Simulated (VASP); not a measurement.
# K2LiAlH6 (Fm-3m) in VASP: a series of runs

The runs below take K2LiAlH6 through single point, with PBEsol.

Program: VASP 6.6.1. These are calculated values, not measurements. Logs are shortened: lines on timing, memory, paths and dates and some standing lists are left out, and cuts for length are marked.

### Step 1. The cell of the first run

Symmetry: Fm-3m, No. 225, cubic system. Conventional cell: a = 7.391 Å, b = 7.391 Å, c = 7.391 Å, α = 90.00°, β = 90.00°, γ = 90.00°. Within 3.4 Å of K (site symmetry -43m) lie 12 H at 2.61 Å and 4 Li at 3.20 Å and 4 Al at 3.20 Å. Within 2.6 Å of Li (site symmetry m-3m) lie 6 H at 1.95 Å. Al (site symmetry m-3m) has 6 H at 1.75 Å within 2.3 Å. H (site symmetry 4mm) has 1 Al at 1.75 Å and 1 Li at 1.95 Å within 2.3 Å.

### Step 2. Single point, PBEsol (10.09 Å³/atom)

Input file INCAR:

```
PREC = Accurate
ENCUT = 520
EDIFF = 1E-6
ISMEAR = 0
SIGMA = 0.02
LREAL = False
LASPH = True
NELM = 60
ALGO = Normal
ISIF = 2
LWAVE = False
LCHARG = False
GGA = PS
NBANDS = 26
```

Input file KPOINTS:

```
Automatic mesh
0
Gamma
  6 6 6
```

Input file POSCAR:

```
K2LiAlH6
1.0
    0.0000000000      3.6952789908      3.6952789908
    3.6952789908      0.0000000000      3.6952789908
    3.6952789908      3.6952789908      0.0000000000
K Li Al H
2 1 1 6
Direct
    0.7500000000      0.7500000000      0.7500000000
    0.2500000000      0.2500000000      0.2500000000
    0.5000000000      0.5000000000      0.5000000000
    0.0000000000      0.0000000000      0.0000000000
    0.7632064116      0.2367935884      0.2367935884
    0.7632064116      0.2367935884      0.7632064116
    0.2367935884      0.7632064116      0.7632064116
    0.2367935884      0.7632064116      0.2367935884
    0.2367935884      0.2367935884      0.7632064116
    0.7632064116      0.7632064116      0.2367935884
```

Potentials or basis: VASP PAW PBE potentials, release 64 (K_sv, Li_sv, Al, H).

Started as:

```console
> cat potpaw_PBE.64/K_sv/POTCAR potpaw_PBE.64/Li_sv/POTCAR potpaw_PBE.64/Al/POTCAR potpaw_PBE.64/H/POTCAR > POTCAR
> mpirun -np 1 vasp_std > vasp.out
```

OUTCAR:

```text
PREC = Accurate
   ENCUT = 520
   EDIFF = 1E-6
   ISMEAR = 0
   LREAL = False
   LASPH = True
   NELM = 60
   ISIF = 2
   GGA = PS

 ion  position               nearest neighbor table
   1  0.750  0.750  0.750-   3 3.20   3 3.20   3 3.20   3 3.20   4 3.20   4 3.20   4 3.20   4 3.20
                             2 3.70   2 3.70   2 3.70   2 3.70   2 3.70   2 3.70
   2  0.250  0.250  0.250-   4 3.20   4 3.20   4 3.20   3 3.20   4 3.20   3 3.20   3 3.20   3 3.20
                             1 3.70   1 3.70   1 3.70   1 3.70   1 3.70   1 3.70
   3  0.500  0.500  0.500-   2 3.20   2 3.20   2 3.20   1 3.20   2 3.20   1 3.20   1 3.20   1 3.20

   4  0.000  0.000  0.000-   5 1.75   6 1.75   7 1.75   8 1.75   9 1.75  10 1.75   1 3.20   1 3.20
                             1 3.20   2 3.20   1 3.20   2 3.20   2 3.20   2 3.20
   5  0.763  0.237  0.237-   4 1.75
   6  0.763  0.237  0.763-   4 1.75
   7  0.237  0.763  0.763-   4 1.75
   8  0.237  0.763  0.237-   4 1.75
   9  0.237  0.237  0.763-   4 1.75
  10  0.763  0.763  0.237-   4 1.75

  LATTYP: Found a face centered cubic cell.
 ALAT       =     7.3905579816

  Lattice vectors:

 A1 = (   0.0000000000,   3.6952789908,   3.6952789908)
 A2 = (   3.6952789908,   0.0000000000,   3.6952789908)
 A3 = (   3.6952789908,   3.6952789908,   0.0000000000)

Analysis of symmetry for initial positions (statically):
=====================================================================
 Subroutine PRICEL returns:
 Original cell was already a primitive cell.

 Routine SETGRP: Setting up the symmetry group for a
 face centered cubic supercell.

 Subroutine GETGRP returns: Found 48 space group operations
 (whereof 48 operations were pure point group operations)
 out of a pool of 48 trial point group operations.

The static configuration has the point symmetry O_h .

Analysis of symmetry for dynamics (positions and initial velocities):
=====================================================================
 Subroutine PRICEL returns:
 Original cell was already a primitive cell.

 Routine SETGRP: Setting up the symmetry group for a
 face centered cubic supercell.

 Subroutine GETGRP returns: Found 48 space group operations
 (whereof 48 operations were pure point group operations)
 out of a pool of 48 trial point group operations.

The dynamic configuration has the point symmetry O_h .

 Subroutine INISYM returns: Found 48 space group operations
 (whereof 48 operations are pure point group operations),
 and found     1 'primitive' translations
[... 109 lines left out ...]
   ISYM   =      2    0-nonsym 1-usesym 2-fastsym
   POTIM  = 0.5000    time-step for ionic-motion
   TEBEG  =    0.0;   TEEND  =   0.0 temperature during run
   PSTRESS=    0.0 pullay stress
   NELECT =      30.0000    total number of electrons
   NUPDOWN=      -1.0000    fix difference up-down
   EMIN   =  10.00;   EMAX   =-10.00  energy-range for DOS
   EFERMI =   0.00;   METHOD = LEGACY
   ISMEAR =     0;   SIGMA  =   0.02  broadening in eV -4-tet -1-fermi 0-gaus
   EFERMI_NEDOS =   21; number of points for ismear=-14 and -15
   IALGO  =     38    algorithm
   IMIX   =      4    mixing-type and parameters
     AMIX     =   0.40;   BMIX     =  1.00
     AMIX_MAG =   1.60;   BMIX_MAG =  1.00
  volume/ion in A,a.u.               =      10.09        68.10
  Fermi-wavevector in a.u.,A,eV,Ry     =   1.092592  2.064700 16.242054  1.193757
  Thomas-Fermi vector in A             =   2.228861
   LORBIT       =      0    0 simple, 1 ext, 2 COOP (PROOUT), +10 PAW based schemes
   GGA     = PS    functional components
   LHFCALC =     F    Hartree Fock is set to
   AEXX    =    0.0000 exact exchange contribution
   IVDW    =     0    specifies the selected vdW correction
   LEPSILON=     F    determine dielectric tensor
   LRPA    =     F    only Hartree local field effects (RPA)
 non-spin polarized calculation
 Gauss-broadening in eV      SIGMA  =   0.02
  energy-cutoff  :      520.00
  volume of cell :      100.92
 maximum number of plane-waves:      2764
   NGX = 19   NGY = 19   NGZ = 19

 number of electron      30.0000003 magnetization

 Free energy of the ion-electron system (eV)
  ---------------------------------------------------
  ext. energy  EPLUGINS =         0.00000000
  ---------------------------------------------------
  free energy    TOTEN  =       -30.74347714 eV

  energy without entropy =      -30.74347714  energy(sigma->0) =      -30.74347714

 E-fermi :   1.3784     XC(G=0):  -9.3266

 val. band max:        1.1588167190   @ k =   0.5000   0.5000   0.0000
 cond. band min:       3.8582376848   @ k =   0.0000   0.0000   0.0000
 fundamental gap:      2.6994209658
 Fermi energy:         1.3783732382

 k-point     1 :       0.0000    0.0000    0.0000
  band No.  band energies     occupation
      1     -43.0544      2.00000
      2     -27.5961      2.00000
      3     -27.4928      2.00000
      4     -11.3714      2.00000
      5     -11.3714      2.00000
      6     -11.3714      2.00000
[... 453 lines left out ...]
     25      10.0533      0.00000
     26      10.0977      0.00000

------------------------ aborting loop because EDIFF is reached ----------------------------------------

  FORCE on cell =-STRESS in cart. coord.  units (eV):
  Direction    XX          YY          ZZ          XY          YZ          ZX
  --------------------------------------------------------------------------------------
  -------------------------------------------------------------------------------------
  Total        3.3839596      3.3839596      3.3839596      0.0000000     -0.0000000     -0.0000000
  in kB       53.7234694     53.7234694     53.7234694      0.0000000     -0.0000000     -0.0000000
  external PRESSURE =      53.7234694 kB  Pullay stress =       0.0000000 kB

 VOLUME and BASIS-vectors are now :
 -----------------------------------------------------------------------------
  energy-cutoff  :      520.00
  volume of cell :      100.92
      direct lattice vectors                 reciprocal lattice vectors
     0.000000000  3.695278991  3.695278991    -0.135307781  0.135307781  0.135307781
     3.695278991  0.000000000  3.695278991     0.135307781 -0.135307781  0.135307781
     3.695278991  3.695278991  0.000000000     0.135307781  0.135307781 -0.135307781

 POSITION                                       TOTAL-FORCE (eV/Angst)
 -----------------------------------------------------------------------------------
      5.54292      5.54292      5.54292         0.000000      0.000000      0.000000
      1.84764      1.84764      1.84764        -0.000000     -0.000000     -0.000000
      3.69528      3.69528      3.69528         0.000000     -0.000000      0.000000
      0.00000      0.00000      0.00000         0.000000     -0.000000      0.000000
      1.75004      3.69528      3.69528        -0.006784     -0.000000      0.000000
      3.69528      5.64052      3.69528         0.000000      0.006784      0.000000
      5.64052      3.69528      3.69528         0.006784     -0.000000      0.000000
      3.69528      1.75004      3.69528         0.000000     -0.006784      0.000000
      3.69528      3.69528      1.75004         0.000000     -0.000000     -0.006784
      3.69528      3.69528      5.64052         0.000000     -0.000000      0.006784
 -----------------------------------------------------------------------------------
    total drift:                               -0.000000     -0.000000      0.000000

  FREE ENERGIE OF THE ION-ELECTRON SYSTEM (eV)
  ---------------------------------------------------
  free  energy   TOTEN  =       -30.7434771434 eV

  energy  without entropy=      -30.7434771434  energy(sigma->0) =      -30.74347714
```

OSZICAR:

```text
N       E                     dE             d eps       ncg     rms          rms(c)
DAV:   1     0.170639862766E+03    0.17064E+03   -0.12955E+04   832   0.106E+03
DAV:   2    -0.174373496696E+02   -0.18808E+03   -0.17965E+03   968   0.302E+02
DAV:   3    -0.321484039032E+02   -0.14711E+02   -0.14609E+02  1480   0.629E+01
DAV:   4    -0.329207802522E+02   -0.77238E+00   -0.76973E+00  1160   0.125E+01
DAV:   5    -0.329496054284E+02   -0.28825E-01   -0.28822E-01  1260   0.216E+00    0.986E+00
DAV:   6    -0.312829166257E+02    0.16667E+01   -0.96903E-01   954   0.604E+00    0.680E+00
DAV:   7    -0.307228374702E+02    0.56008E+00   -0.16025E+00  1036   0.600E+00    0.374E+00
DAV:   8    -0.307513890846E+02   -0.28552E-01   -0.27882E-01  1144   0.357E+00    0.198E+00
DAV:   9    -0.307430759300E+02    0.83132E-02   -0.15396E-02  1000   0.107E+00    0.338E-01
DAV:  10    -0.307435034184E+02   -0.42749E-03   -0.24410E-03  1276   0.243E-01    0.563E-02
DAV:  11    -0.307434757444E+02    0.27674E-04   -0.14906E-04  1200   0.655E-02    0.155E-02
DAV:  12    -0.307434777504E+02   -0.20060E-05   -0.16391E-05  1164   0.204E-02    0.210E-02
DAV:  13    -0.307434771434E+02    0.60702E-06   -0.40814E-06  1082   0.136E-02
   1 F= -.30743477E+02 E0= -.30743477E+02  d E =-.719678E-56
```

It took 31 s on 1 thread of AMD EPYC 9R45 (Zen 5), shared host; peak memory 0.22 GiB.

What came out:

- Free energy: -30.7435 eV
- Largest force: 0.007 eV/Å
- Band gap on the k mesh: 2.70 eV (least direct gap 3.40 eV)

Forces on the atoms (eV/Å):
```
K    0.000  0.000  0.000
K    0.000  0.000  0.000
Li   0.000  0.000  0.000
Al   0.000  0.000  0.000
H   -0.007  0.000  0.000
H    0.000  0.007  0.000
H    0.007  0.000  0.000
H    0.000 -0.007  0.000
H    0.000  0.000 -0.007
H    0.000  0.000  0.007
```

Levels at points of the mesh, in eV from the valence-band top:
```csv
k point,band 13,band 14,band 15,band 16,band 17,band 18
"(0.00, 0.00, 0.00)",-3.19,-0.71,-0.71,2.70,5.65,5.65
"(0.50, 0.00, 0.00)",-2.43,-1.44,-1.44,3.31,4.29,6.20
"(0.50, 0.50, 0.00)",-2.69,-2.57,0.00,3.60,4.95,4.95
```

Caveat: the cutoff is under 1.25 times the usual one of these potentials, so pressure, stress and relaxed cells hold a basis-set (Pulay) error; the PAW data sets were made with another functional, which shifts forces and pressure a little. A k mesh can miss the band edges.

### Step 3. Single point, PBEsol (10.44 Å³/atom)

This run uses another cell than the first one, of 10.44 Å³/atom.

Input file INCAR:

```
PREC     = Accurate       # precision mode
ENCUT    = 520            # plane-wave cutoff, eV
EDIFF    = 1E-6           # SCF threshold, eV
ISMEAR   = 0              # smearing method
SIGMA    = 0.02           # smearing width, eV
LREAL    = F              # projectors in reciprocal space
LASPH    = T              # aspherical terms in the spheres
NELM     = 100            # most SCF steps
ALGO     = Normal         # electronic algorithm
ISIF     = 2              # what is computed and relaxed
LWAVE    = F              # write WAVECAR
LCHARG   = F              # write CHGCAR
GGA      = PS             # functional
NBANDS   = 26             # bands
```

KPOINTS is that of step 2.

Input file POSCAR:

```
K2LiAlH6
1.0
    0.0000000000      3.7368024550      3.7368024550
    3.7368024550      0.0000000000      3.7368024550
    3.7368024550      3.7368024550      0.0000000000
K Li Al H
2 1 1 6
Direct
    0.7500000000      0.7500000000      0.7500000000
    0.2500000000      0.2500000000      0.2500000000
    0.5000000000      0.5000000000      0.5000000000
    0.0000000000      0.0000000000      0.0000000000
    0.7645843636      0.2354156364      0.2354156364
    0.7645843636      0.2354156364      0.7645843636
    0.2354156364      0.7645843636      0.7645843636
    0.2354156364      0.7645843636      0.2354156364
    0.2354156364      0.2354156364      0.7645843636
    0.7645843636      0.7645843636      0.2354156364
```

Potentials or basis: VASP PAW PBE potentials, release 64 (K_sv, Li_sv, Al, H).

Started as:

```console
> cat potpaw_PBE.64/K_sv/POTCAR potpaw_PBE.64/Li_sv/POTCAR potpaw_PBE.64/Al/POTCAR potpaw_PBE.64/H/POTCAR > POTCAR
> mpirun -np 1 vasp_std > vasp.out
```

Wall time 31 s (1 thread of AMD EPYC 9R45 (Zen 5), shared host); peak memory 0.22 GiB.

Results (log left out):

- Free energy: -30.8439 eV
- Largest force: 0.008 eV/Å
- Band gap on the k mesh: 2.60 eV (least direct gap 3.27 eV)

Forces in eV/Å, atoms in the order of the input:
```
K    0.000  0.000  0.000
K    0.000  0.000  0.000
Li   0.000  0.000  0.000
Al   0.000  0.000  0.000
H   -0.008  0.000  0.000
H    0.000  0.008  0.000
H    0.008  0.000  0.000
H    0.000 -0.008  0.000
H    0.000  0.000 -0.008
H    0.000  0.000  0.008
```

Levels at points of the mesh, in eV from the valence-band top:
```
           k point  band 12  band 13  band 14  band 15  band 16  band 17  band 18  band 19
(0.00, 0.00, 0.00)    -3.11    -3.11    -0.67    -0.67     2.60     5.56     5.56     5.56
(0.50, 0.00, 0.00)    -2.41    -2.41    -1.38    -1.38     3.26     4.25     6.16     6.16
(0.50, 0.50, 0.00)    -2.67    -2.67    -2.49     0.00     3.59     4.94     4.94     5.69
```

Caveat: the cutoff is under 1.25 times the usual one of these potentials, so pressure, stress and relaxed cells hold a basis-set (Pulay) error; the PAW data sets were made with another functional, which shifts forces and pressure a little. A k mesh can miss the band edges.

(Continued in part 2 of 2.)
